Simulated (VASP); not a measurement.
# NaWO3 (Pm-3m) in VASP: notebook

The runs below take NaWO3 through single point, relaxation of cell and atoms, with PBEsol.

Everything below comes from runs of VASP 6.6.1. Logs are shortened: lines on timing, memory, paths and dates and some standing lists are left out, and cuts for length are marked.

## Step 1: Starting point

The structure is cubic, space group Pm-3m (No. 221). Conventional cell: a = 3.875 Å, b = 3.875 Å, c = 3.875 Å, α = 90.00°, β = 90.00°, γ = 90.00°. Around Na (site symmetry m-3m) lie 12 O at 2.74 Å. W (site symmetry m-3m) has 6 O at 1.94 Å as nearest neighbours. O (site symmetry 4/mmm) is surrounded by 2 W at 1.94 Å.

## Step 2: Single point, PBEsol

INCAR

```
PREC = Accurate
ENCUT = 520
EDIFF = 1E-6
ISMEAR = 0
SIGMA = 0.1
LREAL = F
LASPH = T
NELM = 100
ALGO = Normal
ISIF = 2
LWAVE = F
LCHARG = F
GGA = PS
NBANDS = 28
```

KPOINTS

```
Automatic mesh
0
Gamma
  10 10 10
```

POSCAR

```
NaWO3
1.0
    3.8753826640      0.0000000000      0.0000000000
    0.0000000000      3.8753826640      0.0000000000
    0.0000000000      0.0000000000      3.8753826640
Na W O
1 1 3
Direct
    0.0000000000      0.0000000000      0.0000000000
    0.5000000000      0.5000000000      0.5000000000
    0.5000000000      0.5000000000      0.0000000000
    0.0000000000      0.5000000000      0.5000000000
    0.5000000000      0.0000000000      0.5000000000
```

Potentials or basis: VASP PAW PBE potentials, release 64 (Na_pv, W_sv, O).

The run is started by

```
cat potpaw_PBE.64/Na_pv/POTCAR potpaw_PBE.64/W_sv/POTCAR potpaw_PBE.64/O/POTCAR > POTCAR
mpirun -np 1 vasp_std > vasp.out
```

OUTCAR:

```text
PREC = Accurate
   ENCUT = 520
   EDIFF = 1E-6
   ISMEAR = 0
   LREAL = F
   LASPH = T
   NELM = 100
   ISIF = 2
   GGA = PS

 ion  position               nearest neighbor table
   1  0.000  0.000  0.000-
   2  0.500  0.500  0.500-   3 1.94   4 1.94   5 1.94   3 1.94   5 1.94   4 1.94
   3  0.500  0.500  0.000-   2 1.94   2 1.94
   4  0.000  0.500  0.500-   2 1.94   2 1.94
   5  0.500  0.000  0.500-   2 1.94   2 1.94

  LATTYP: Found a simple cubic cell.
 ALAT       =     3.8753826640

  Lattice vectors:

 A1 = (   3.8753826640,   0.0000000000,   0.0000000000)
 A2 = (   0.0000000000,   3.8753826640,   0.0000000000)
 A3 = (   0.0000000000,   0.0000000000,   3.8753826640)

Analysis of symmetry for initial positions (statically):
=====================================================================
 Subroutine PRICEL returns:
 Original cell was already a primitive cell.

 Routine SETGRP: Setting up the symmetry group for a
 simple cubic supercell.

 Subroutine GETGRP returns: Found 48 space group operations
 (whereof 48 operations were pure point group operations)
 out of a pool of 48 trial point group operations.

The static configuration has the point symmetry O_h .

Analysis of symmetry for dynamics (positions and initial velocities):
=====================================================================
 Subroutine PRICEL returns:
 Original cell was already a primitive cell.

 Routine SETGRP: Setting up the symmetry group for a
 simple cubic supercell.

 Subroutine GETGRP returns: Found 48 space group operations
 (whereof 48 operations were pure point group operations)
 out of a pool of 48 trial point group operations.

The dynamic configuration has the point symmetry O_h .

 Subroutine INISYM returns: Found 48 space group operations
 (whereof 48 operations are pure point group operations),
 and found     1 'primitive' translations

----------------------------------------------------------------------------------------

                                     Primitive cell

  volume of cell :      58.2028

  direct lattice vectors                    reciprocal lattice vectors
     3.875382664  0.000000000  0.000000000     0.258039034  0.000000000  0.000000000
     0.000000000  3.875382664  0.000000000     0.000000000  0.258039034  0.000000000
     0.000000000  0.000000000  3.875382664     0.000000000  0.000000000  0.258039034

  length of vectors
     3.875382664  3.875382664  3.875382664     0.258039034  0.258039034  0.258039034

  position of ions in fractional coordinates (direct lattice)
     0.000000000  0.000000000  0.000000000
     0.500000000  0.500000000  0.500000000
     0.500000000  0.500000000  0.000000000
     0.000000000  0.500000000  0.500000000
     0.500000000  0.000000000  0.500000000

  ion indices of the primitive-cell ions
   primitive index   ion index
                 1           1
                 2           2
                 3           3
                 4           4
                 5           5

----------------------------------------------------------------------------------------

 KPOINTS: Automatic mesh

Automatic generation of k-mesh.
 Grid dimensions read from file:
 generate k-points for:   10   10   10

 Generating k-lattice:

  Cartesian coordinates                     Fractional coordinates (reciprocal lattice)
     0.025803903  0.000000000  0.000000000     0.100000000  0.000000000  0.000000000
     0.000000000  0.025803903  0.000000000     0.000000000  0.100000000  0.000000000
     0.000000000  0.000000000  0.025803903     0.000000000  0.000000000  0.100000000

  Length of vectors
     0.025803903  0.025803903  0.025803903

  Shift w.r.t. Gamma in fractional coordinates (k-lattice)
     0.000000000  0.000000000  0.000000000

 Subroutine IBZKPT returns following result:
 ===========================================

 Found     56 irreducible k-points:

 Following reciprocal coordinates:
            Coordinates               Weight
  0.000000  0.000000  0.000000      1.000000
  0.100000  0.000000  0.000000      6.000000
  0.200000  0.000000  0.000000      6.000000
  0.300000  0.000000  0.000000      6.000000
  0.400000  0.000000  0.000000      6.000000
  0.500000  0.000000  0.000000      3.000000
[... 16 lines left out ...]
  0.200000  0.100000  0.100000     24.000000
  0.300000  0.100000  0.100000     24.000000
 [... further k-points ...]
   k-points           NKPTS =     56   k-points in BZ     NKDIM =     56   number of bands    NBANDS=     28
   number of dos      NEDOS =    301   number of ions     NIONS =      5
   total plane-waves  NPLWV =  27000
   dimension x,y,z NGX =    30 NGY =   30 NGZ =   30
   dimension x,y,z NGXF=    60 NGYF=   60 NGZF=   60
   ions per type =               1   1   3
   NGX,Y,Z   is equivalent  to a cutoff of  12.87, 12.87, 12.87 a.u.
   NGXF,Y,Z  is equivalent  to a cutoff of  25.74, 25.74, 25.74 a.u.
 SYSTEM =  unknown system
   PREC   = accura    normal or accurate (medium, high low for compatibility)
   ISTART =      0    job   : 0-new  1-cont  2-samecut
   ICHARG =      2    charge: 1-file 2-atom 10-const
   ISPIN  =      1    spin polarized calculation?
   LNONCOLLINEAR =      F non collinear calculations
   LSORBIT =      F    spin-orbit coupling
   LASPH  =      T    aspherical Exc in radial PAW
   ENCUT  =  520.0 eV  38.22 Ry    6.18 a.u.   7.21  7.21  7.21*2*pi/ulx,y,z
   NELM   =    100;   NELMIN=  2; NELMDL= -5     # of ELM steps
   EDIFF  = 0.1E-05   stopping-criterion for ELM
   LREAL  =      F    real-space projection
   EDIFFG = 0.1E-04   stopping-criterion for IOM
   NSW    =      0    number of steps for IOM
   IBRION =     -1    ionic relax: 0-MD 1-quasi-New 2-CG
   NFREE  =      0    steps in history (QN), initial steepest desc. (CG)
   ISIF   =      2    stress and relaxation
   ISYM   =      2    0-nonsym 1-usesym 2-fastsym
   POTIM  = 0.5000    time-step for ionic-motion
   TEBEG  =    0.0;   TEEND  =   0.0 temperature during run
   PSTRESS=    0.0 pullay stress
   NELECT =      39.0000    total number of electrons
   NUPDOWN=      -1.0000    fix difference up-down
   EMIN   =  10.00;   EMAX   =-10.00  energy-range for DOS
   EFERMI =   0.00;   METHOD = LEGACY
   ISMEAR =     0;   SIGMA  =   0.10  broadening in eV -4-tet -1-fermi 0-gaus
   EFERMI_NEDOS =   21; number of points for ismear=-14 and -15
   IALGO  =     38    algorithm
   IMIX   =      4    mixing-type and parameters
     AMIX     =   0.40;   BMIX     =  1.00
     AMIX_MAG =   1.60;   BMIX_MAG =  1.00
  volume/ion in A,a.u.               =      11.64        78.55
  Fermi-wavevector in a.u.,A,eV,Ry     =   1.432568  2.707160 27.922553  2.052250
  Thomas-Fermi vector in A             =   2.552181
   LORBIT       =      0    0 simple, 1 ext, 2 COOP (PROOUT), +10 PAW based schemes
   GGA     = PS    functional components
   LHFCALC =     F    Hartree Fock is set to
   AEXX    =    0.0000 exact exchange contribution
   IVDW    =     0    specifies the selected vdW correction
   LEPSILON=     F    determine dielectric tensor
   LRPA    =     F    only Hartree local field effects (RPA)
 non-spin polarized calculation
 Gauss-broadening in eV      SIGMA  =   0.10
  energy-cutoff  :      520.00
  volume of cell :       58.20
 maximum number of plane-waves:      1596
 NGX is ok and might be reduce to    30
   NGX = 15   NGY = 15   NGZ = 15

 number of electron      39.0000042 magnetization

 Free energy of the ion-electron system (eV)
  ---------------------------------------------------
  ext. energy  EPLUGINS =         0.00000000
  ---------------------------------------------------
  free energy    TOTEN  =       -41.61575306 eV

  energy without entropy =      -41.60375205  energy(sigma->0) =      -41.60975256

 E-fermi :   5.9038     XC(G=0): -11.0120

 val. band max:        5.8834229340   @ k =   0.2000   0.1000   0.0000
 cond. band min:       5.9062342583   @ k =   0.3000   0.2000   0.1000
 fundamental gap:      0.0228113243
 Fermi energy:         5.9038310797

 k-point     1 :       0.0000    0.0000    0.0000
  band No.  band energies     occupation
      1     -70.1679      2.00000
      2     -34.4450      2.00000
      3     -34.4450      2.00000
      4     -34.4450      2.00000
      5     -18.4289      2.00000
      6     -18.4289      2.00000
[... 20 lines left out ...]
     27      14.4327      0.00000
     28      16.7586      0.00000

 k-point     2 :       0.1000    0.0000    0.0000
  band No.  band energies     occupation
      1     -70.1678      2.00000
      2     -34.4520      2.00000
      3     -34.4447      2.00000
      4     -34.4447      2.00000
      5     -18.4327      2.00000
      6     -18.4287      2.00000
[... 20 lines left out ...]
     27      14.5954      0.00000
     28      16.7356      0.00000

 k-point     3 :       0.2000    0.0000    0.0000
  band No.  band energies     occupation
      1     -70.1677      2.00000
      2     -34.4702      2.00000
      3     -34.4438      2.00000
      4     -34.4438      2.00000
      5     -18.4426      2.00000
      6     -18.4283      2.00000
[... 20 lines left out ...]
     27      15.0415      0.00000
     28      16.9646      0.00000

 k-point     4 :       0.3000    0.0000    0.0000
  band No.  band energies     occupation
      1     -70.1676      2.00000
      2     -34.4925      2.00000
      3     -34.4428      2.00000
      4     -34.4428      2.00000
      5     -18.4546      2.00000
      6     -18.4278      2.00000
[... 578 lines left out ...]
     27      14.4936      0.00000
     28      16.4890      0.00000

 k-point    23 :       0.2000    0.1000    0.1000
  band No.  band energies     occupation
      1     -70.1676      2.00000
      2     -34.4695      2.00000
      3     -34.4506      2.00000
      4     -34.4505      2.00000
      5     -18.4419      2.00000
      6     -18.4314      2.00000
[... 20 lines left out ...]
     27      14.8972      0.00000
     28      16.4000      0.00000

 k-point    24 :       0.3000    0.1000    0.1000
  band No.  band energies     occupation
      1     -70.1675      2.00000
      2     -34.4919      2.00000
      3     -34.4496      2.00000
      4     -34.4495      2.00000
      5     -18.4524      2.00000
      6     -18.4305      2.00000
[... 20 lines left out ...]
     27      15.4418      0.00000
     28      16.4547      0.00000

 [... further k-points ...]
[... 5 lines left out ...]
  --------------------------------------------------------------------------------------
  -------------------------------------------------------------------------------------
  Total        0.5315696      0.5315696      0.5315696      0.0000000      0.0000000     -0.0000000
  in kB       14.6327829     14.6327829     14.6327829      0.0000000      0.0000000     -0.0000000
  external PRESSURE =      14.6327829 kB  Pullay stress =       0.0000000 kB

 VOLUME and BASIS-vectors are now :
 -----------------------------------------------------------------------------
  energy-cutoff  :      520.00
  volume of cell :       58.20
      direct lattice vectors                 reciprocal lattice vectors
     3.875382664  0.000000000  0.000000000     0.258039034  0.000000000  0.000000000
     0.000000000  3.875382664  0.000000000     0.000000000  0.258039034  0.000000000
     0.000000000  0.000000000  3.875382664     0.000000000  0.000000000  0.258039034

 POSITION                                       TOTAL-FORCE (eV/Angst)
 -----------------------------------------------------------------------------------
      0.00000      0.00000      0.00000         0.000000      0.000000      0.000000
      1.93769      1.93769      1.93769         0.000000      0.000000      0.000000
      1.93769      1.93769      0.00000         0.000000      0.000000      0.000000
      0.00000      1.93769      1.93769         0.000000      0.000000      0.000000
      1.93769      0.00000      1.93769         0.000000      0.000000      0.000000
 -----------------------------------------------------------------------------------
    total drift:                                0.000000      0.000000     -0.000000

  FREE ENERGIE OF THE ION-ELECTRON SYSTEM (eV)
  ---------------------------------------------------
  free  energy   TOTEN  =       -41.6157530632 eV

  energy  without entropy=      -41.6037520528  energy(sigma->0) =      -41.60975256
```

Run time: 34 s. Hardware: 1 thread of AMD EPYC 9R45 (Zen 5), shared host; peak memory 0.19 GiB.

Results:

| Quantity | Value |
| --- | --- |
| Free energy | -41.6158 eV |
| Pressure | 1.5 GPa |
| Band gap on the k mesh | none (metal or under the smearing width) |

Caveat: the PAW data sets were made with another functional, which shifts forces and pressure a little; an odd number of electrons without spin polarisation forces a metal; a magnetic or distorted state may lie lower. Spin-orbit coupling is left out, which matters for the levels of W.

[end of part 1 of 2]
